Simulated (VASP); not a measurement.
# ZrIn3 (I4/mmm) in VASP: notebook

Runs on ZrIn3. Level: PBE. Tasks: single point.

Everything below comes from runs of VASP 6.6.1. Logs are shortened: lines on timing, memory, paths and dates and some standing lists are left out, and cuts for length are marked.

## (1) Starting point

The structure is tetragonal, space group I4/mmm (No. 139). Conventional cell: a = 4.263 Å, b = 4.263 Å, c = 9.870 Å, α = 90.00°, β = 90.00°, γ = 90.00°. Around In (site symmetry 4/mmm) lie 4 Zr at 3.01 Å and 8 In at 3.26 Å. Around In (site symmetry -4m2) lie 8 In at 3.01 to 3.26 Å and 4 Zr at 3.26 Å. Zr (site symmetry 4/mmm) is surrounded by 12 In at 3.01 to 3.26 Å.

The cell comes from a database or a generator and needn't be the stable form of this composition.

## (2) Single point, PBE

Input file INCAR:

```
ADDGRID = False
ALGO = Normal
EDIFF = 1E-6
ENCUT = 400
GGA = PE
ISIF = 2
ISMEAR = 1
LASPH = True
LCHARG = False
LREAL = False
LWAVE = False
NELM = 100
PREC = Accurate
SIGMA = 0.05
```

Input file KPOINTS:

```
k-points
0
Gamma
  8 8 8
```

Input file POSCAR:

```
ZrIn3
1.0
   -2.1315156524      2.1315156524      4.9351089077
    2.1315156524     -2.1315156524      4.9351089077
    2.1315156524      2.1315156524     -4.9351089077
In Zr
3 1
Direct
    0.5000000000      0.5000000000      0.0000000000
    0.7500000000      0.2500000000      0.5000000000
    0.2500000000      0.7500000000      0.5000000000
    0.0000000000      0.0000000000      0.0000000000
```

Potentials or basis: VASP PAW PBE potentials, release 64 (In, Zr_sv).

The run is started by

```
> cat potpaw_PBE.64/In/POTCAR potpaw_PBE.64/Zr_sv/POTCAR > POTCAR
> mpirun -np 1 vasp_std > vasp.out
```

OUTCAR:

```text
EDIFF = 1E-6
   ENCUT = 400
   GGA = PE
   ISIF = 2
   ISMEAR = 1
   LASPH = True
   LREAL = False
   NELM = 100
   PREC = Accurate

 Found     59 irreducible k-points:

 Following reciprocal coordinates:
            Coordinates               Weight
  0.000000  0.000000  0.000000      1.000000
  0.125000  0.000000  0.000000      8.000000
  0.250000  0.000000  0.000000      8.000000
  0.375000  0.000000 -0.000000      8.000000
  0.500000  0.000000  0.000000      4.000000
  0.125000  0.125000  0.000000      8.000000
   k-points           NKPTS =     59   k-points in BZ     NKDIM =     59   number of bands    NBANDS=     14
   number of dos      NEDOS =    301   number of ions     NIONS =      4
   total plane-waves  NPLWV =  64000
   dimension x,y,z NGX =    40 NGY =   40 NGZ =   40
   dimension x,y,z NGXF=    80 NGYF=   80 NGZF=   80
   ions per type =               3   1
   NGX,Y,Z   is equivalent  to a cutoff of  11.50, 11.50, 11.50 a.u.
   NGXF,Y,Z  is equivalent  to a cutoff of  23.00, 23.00, 23.00 a.u.
 SYSTEM =  unknown system
   PREC   = accura    normal or accurate (medium, high low for compatibility)
   ISTART =      0    job   : 0-new  1-cont  2-samecut
   ICHARG =      2    charge: 1-file 2-atom 10-const
   ISPIN  =      1    spin polarized calculation?
   LNONCOLLINEAR =      F non collinear calculations
   LSORBIT =      F    spin-orbit coupling
   LASPH  =      T    aspherical Exc in radial PAW
   ENCUT  =  400.0 eV  29.40 Ry    5.42 a.u.   9.43  9.43  9.43*2*pi/ulx,y,z
   NELM   =    100;   NELMIN=  2; NELMDL= -5     # of ELM steps
   EDIFF  = 0.1E-05   stopping-criterion for ELM
   LREAL  =      F    real-space projection
   EDIFFG = 0.1E-04   stopping-criterion for IOM
   NSW    =      0    number of steps for IOM
   IBRION =     -1    ionic relax: 0-MD 1-quasi-New 2-CG
   NFREE  =      0    steps in history (QN), initial steepest desc. (CG)
   ISIF   =      2    stress and relaxation
   ISYM   =      2    0-nonsym 1-usesym 2-fastsym
   POTIM  = 0.5000    time-step for ionic-motion
   TEBEG  =    0.0;   TEEND  =   0.0 temperature during run
   PSTRESS=    0.0 pullay stress
   NELECT =      21.0000    total number of electrons
   NUPDOWN=      -1.0000    fix difference up-down
   EMIN   =  10.00;   EMAX   =-10.00  energy-range for DOS
   EFERMI =   0.00;   METHOD = LEGACY
   ISMEAR =     1;   SIGMA  =   0.05  broadening in eV -4-tet -1-fermi 0-gaus
   EFERMI_NEDOS =   21; number of points for ismear=-14 and -15
   IALGO  =     38    algorithm
   IMIX   =      4    mixing-type and parameters
     AMIX     =   0.40;   BMIX     =  1.00
     AMIX_MAG =   1.60;   BMIX_MAG =  1.00
  volume/ion in A,a.u.               =      22.42       151.31
  Fermi-wavevector in a.u.,A,eV,Ry     =   1.009028  1.906787 13.852609  1.018138
  Thomas-Fermi vector in A             =   2.141931
   LORBIT       =      0    0 simple, 1 ext, 2 COOP (PROOUT), +10 PAW based schemes
   GGA     = PE    functional components
   LHFCALC =     F    Hartree Fock is set to
   AEXX    =    0.0000 exact exchange contribution
   IVDW    =     0    specifies the selected vdW correction
   LEPSILON=     F    determine dielectric tensor
   LRPA    =     F    only Hartree local field effects (RPA)
 non-spin polarized calculation
 Methfessel and Paxton  Order N= 1 SIGMA  =   0.05
  energy-cutoff  :      400.00
  volume of cell :       89.69
 maximum number of plane-waves:      1645
 NGX is ok and might be reduce to    40
   NGX = 19   NGY = 19   NGZ = 19

 number of electron      21.0000000 magnetization

 Free energy of the ion-electron system (eV)
  ---------------------------------------------------
  ext. energy  EPLUGINS =         0.00000000
  ---------------------------------------------------
  free energy    TOTEN  =       -17.05702051 eV

  energy without entropy =      -17.05670289  energy(sigma->0) =      -17.05691464

 E-fermi :   6.9906     XC(G=0): -10.6531

 val. band max:        6.9801015670   @ k =   0.3750   0.1250   0.0000
 cond. band min:       6.9960794697   @ k =   0.1250   0.1250   0.0000
 fundamental gap:      0.0159779026
 Fermi energy:         6.9906377348

 k-point     1 :       0.0000    0.0000    0.0000
  band No.  band energies     occupation
      1     -42.0592      2.00000
      2     -20.1283      2.00000
      3     -20.1283      2.00000
      4     -20.0588      2.00000
      5      -2.6201      2.00000
      6       3.3291      2.00000
      7       4.4387      2.00000
      8       5.8241      2.00000
      9       5.8241      2.00000
     10       5.8671      2.00000
     11       7.0939     -0.01289
     12       8.4198      0.00000
     13       8.9642      0.00000
     14       8.9642      0.00000

 k-point     2 :       0.1250    0.0000    0.0000
  band No.  band energies     occupation
      1     -42.0591      2.00000
      2     -20.1328      2.00000
      3     -20.1257      2.00000
      4     -20.0583      2.00000
      5      -2.4462      2.00000
      6       3.0992      2.00000
      7       4.4777      2.00000
      8       5.0978      2.00000
      9       5.7488      2.00000
     10       5.9544      2.00000
     11       7.5764     -0.00000
     12       8.0311      0.00000
     13       8.5559      0.00000
     14       9.7317      0.00000
[... 37 lines left out ...]
      1     -42.0585      2.00000
      2     -20.1594      2.00000
      3     -20.1107      2.00000
      4     -20.0554      2.00000
      5      -0.1204      2.00000
      6       0.1586      2.00000
      7       3.5414      2.00000
      8       3.6007      2.00000
      9       5.8301      2.00000
     10       6.6437      2.00000
     11       7.5298     -0.00000
     12       8.7351      0.00000
     13       9.5038      0.00000
     14       9.6293      0.00000

 k-point     6 :       0.1250    0.1250    0.0000
  band No.  band energies     occupation
      1     -42.0589      2.00000
      2     -20.1328      2.00000
      3     -20.1287      2.00000
      4     -20.0581      2.00000
      5      -2.2209      2.00000
      6       2.6229      2.00000
      7       4.3811      2.00000
      8       5.1778      2.00000
      9       5.6932      2.00000
     10       5.8060      2.00000
     11       6.9961      0.81700
     12       8.7151      0.00000
     13       9.1152      0.00000
     14       9.2283      0.00000

 [... further k-points ...]

------------------------ aborting loop because EDIFF is reached ----------------------------------------

  FORCE on cell =-STRESS in cart. coord.  units (eV):
  Direction    XX          YY          ZZ          XY          YZ          ZX
  --------------------------------------------------------------------------------------
  -------------------------------------------------------------------------------------
  Total        1.1954926      1.1954926      0.8795587      0.0000000     -0.0000000     -0.0000000
  in kB       21.3561863     21.3561863     15.7123668      0.0000000     -0.0000000     -0.0000000
  external PRESSURE =      19.4749131 kB  Pullay stress =       0.0000000 kB

 VOLUME and BASIS-vectors are now :
 -----------------------------------------------------------------------------
  energy-cutoff  :      400.00
  volume of cell :       89.69
      direct lattice vectors                 reciprocal lattice vectors
    -2.131515652  2.131515652  4.935108908     0.000000000  0.234574867  0.101314887
     2.131515652 -2.131515652  4.935108908     0.234574867  0.000000000  0.101314887
     2.131515652  2.131515652 -4.935108908     0.234574867  0.234574867  0.000000000

 POSITION                                       TOTAL-FORCE (eV/Angst)
 -----------------------------------------------------------------------------------
      0.00000      0.00000      4.93511         0.000000      0.000000      0.000000
      0.00000      2.13152      2.46755        -0.000000      0.000000      0.000000
      2.13152      0.00000      2.46755         0.000000     -0.000000     -0.000000
      0.00000      0.00000      0.00000         0.000000      0.000000      0.000000
 -----------------------------------------------------------------------------------
    total drift:                               -0.000000     -0.000000      0.000000

  FREE ENERGIE OF THE ION-ELECTRON SYSTEM (eV)
  ---------------------------------------------------
  free  energy   TOTEN  =       -17.0570205136 eV

  energy  without entropy=      -17.0567028917  energy(sigma->0) =      -17.05691464
```

It took 55 s on 1 thread of Intel Xeon 6975P-C (Granite Rapids), shared host; peak memory 0.26 GiB.

The run converged, but some of its settings lie outside the range that counts as converged, so its numbers aren't taken as properties of the crystal.

Results:

| Quantity | Value |
| --- | --- |
| Free energy | -17.0570 eV |
| Pressure | 1.9 GPa |
| Band gap on the k mesh | none (metal or under the smearing width) |

## (3) Single point, PBE

INCAR, as its differences from that of step 2:

```diff
@@ -13,2 +13,2 @@
 PREC = Accurate
-SIGMA = 0.05
+SIGMA = 0.02
```

KPOINTS is that of step 2.

POSCAR is that of step 2.

Potentials or basis: VASP PAW PBE potentials, release 64 (In, Zr_sv).

The run is started by

```
> cat potpaw_PBE.64/In/POTCAR potpaw_PBE.64/Zr_sv/POTCAR > POTCAR
> mpirun -np 1 vasp_std > vasp.out
```

Run time: 48 s. Hardware: 1 thread of Intel Xeon 6975P-C (Granite Rapids), shared host; peak memory 0.26 GiB.

These settings aren't checked as converged: the numbers below hold their error.

Results:

| Property | Result |
| --- | --- |
| Free energy | -17.0569 eV |
| Pressure | 1.9 GPa |
| Band gap on the k mesh | none (metal or under the smearing width) |

## (4) Single point, PBE

INCAR, as its differences from that of step 3:

```diff
@@ -12,3 +12,3 @@
 NELM = 100
-PREC = Accurate
-SIGMA = 0.02
+PREC = Low
+SIGMA = 0.2
```

KPOINTS is that of step 3.

POSCAR is that of step 3.

Potentials or basis: VASP PAW PBE potentials, release 64 (In, Zr_sv).

The run is started by

```
> cat potpaw_PBE.64/In/POTCAR potpaw_PBE.64/Zr_sv/POTCAR > POTCAR
> mpirun -np 1 vasp_std > vasp.out
```

OUTCAR:

```text
EDIFF = 1E-6
   ENCUT = 400
   GGA = PE
   ISIF = 2
   ISMEAR = 1
   LASPH = True
   LREAL = False
   NELM = 100
   PREC = Low

 Found     59 irreducible k-points:

 Following reciprocal coordinates:
            Coordinates               Weight
  0.000000  0.000000  0.000000      1.000000
  0.125000  0.000000  0.000000      8.000000
  0.250000  0.000000  0.000000      8.000000
  0.375000  0.000000 -0.000000      8.000000
  0.500000  0.000000  0.000000      4.000000
[... 180 lines left out ...]

  FORCE on cell =-STRESS in cart. coord.  units (eV):
  Direction    XX          YY          ZZ          XY          YZ          ZX
  --------------------------------------------------------------------------------------
  -------------------------------------------------------------------------------------
  Total        1.1310763      1.1310763      1.0113294      0.0000000      0.0000000      0.0000000
  in kB       20.2054572     20.2054572     18.0663082      0.0000000      0.0000000      0.0000000
  external PRESSURE =      19.4924075 kB  Pullay stress =       0.0000000 kB

 VOLUME and BASIS-vectors are now :
 -----------------------------------------------------------------------------
  energy-cutoff  :      400.00
  volume of cell :       89.69
      direct lattice vectors                 reciprocal lattice vectors
    -2.131515652  2.131515652  4.935108908     0.000000000  0.234574867  0.101314887
     2.131515652 -2.131515652  4.935108908     0.234574867  0.000000000  0.101314887
     2.131515652  2.131515652 -4.935108908     0.234574867  0.234574867  0.000000000

 POSITION                                       TOTAL-FORCE (eV/Angst)
 -----------------------------------------------------------------------------------
      0.00000      0.00000      4.93511        -0.000000      0.000000     -0.000000
      0.00000      2.13152      2.46755        -0.000000      0.000000     -0.000000
      2.13152      0.00000      2.46755         0.000000     -0.000000      0.000000
      0.00000      0.00000      0.00000        -0.000000      0.000000     -0.000000
 -----------------------------------------------------------------------------------
    total drift:                               -0.000000     -0.000000     -0.000000

  FREE ENERGIE OF THE ION-ELECTRON SYSTEM (eV)
  ---------------------------------------------------
  free  energy   TOTEN  =       -17.0575549245 eV

  energy  without entropy=      -17.0584762406  energy(sigma->0) =      -17.05786203
```

stdout:

```text
POSCAR found type information on POSCAR InZr
 POSCAR found :  2 types and       4 ions
 scaLAPACK will be used
 LDA part: xc-table for (Slater+PW92), standard interpolation
 POSCAR, INCAR and KPOINTS ok, starting setup
 FFT: planning ... GRIDC
 FFT: planning ... GRID_SOFT
 FFT: planning ... GRID
 WAVECAR not read
 entering main loop
```

Run time: 23 s. Hardware: 1 thread of Intel Xeon 6975P-C (Granite Rapids), shared host; peak memory 0.16 GiB.

These settings aren't checked as converged: the numbers below hold their error.

Results:

```yaml
Free_energy: -17.0576 eV
Pressure: 1.9 GPa
Band_gap_on_the_k_mesh: none (metal or under the smearing width)
```

## (5) Single point, PBE

INCAR, as its differences from that of step 4:

```diff
@@ -12,3 +12,3 @@
 NELM = 100
-PREC = Low
+PREC = Normal
 SIGMA = 0.2
```

KPOINTS is that of step 4.

POSCAR is that of step 4.

The run is started by

```
> cat potpaw_PBE.64/In/POTCAR potpaw_PBE.64/Zr_sv/POTCAR > POTCAR
> mpirun -np 1 vasp_std > vasp.out
```

It took 20 s on 1 thread of Intel Xeon 6975P-C (Granite Rapids), shared host; peak memory 0.19 GiB.

These settings aren't checked as converged: the numbers below hold their error.

What came out:

```yaml
Free_energy: -17.0576 eV
Pressure: 1.9 GPa
Band_gap_on_the_k_mesh: none (metal or under the smearing width)
```

## (6) For comparison

An earlier run on the cell as given: functional PBE; potentials or basis VASP PAW PBE potentials, release 64 (In_d, Zr_sv); cutoff 520 eV; k mesh 9 × 9 × 9; occupations fermi-dirac, width 0.05 eV; no spin polarisation.

* Pressure: 1.6 GPa
* Band gap on the k mesh: none (metal or under the smearing width)
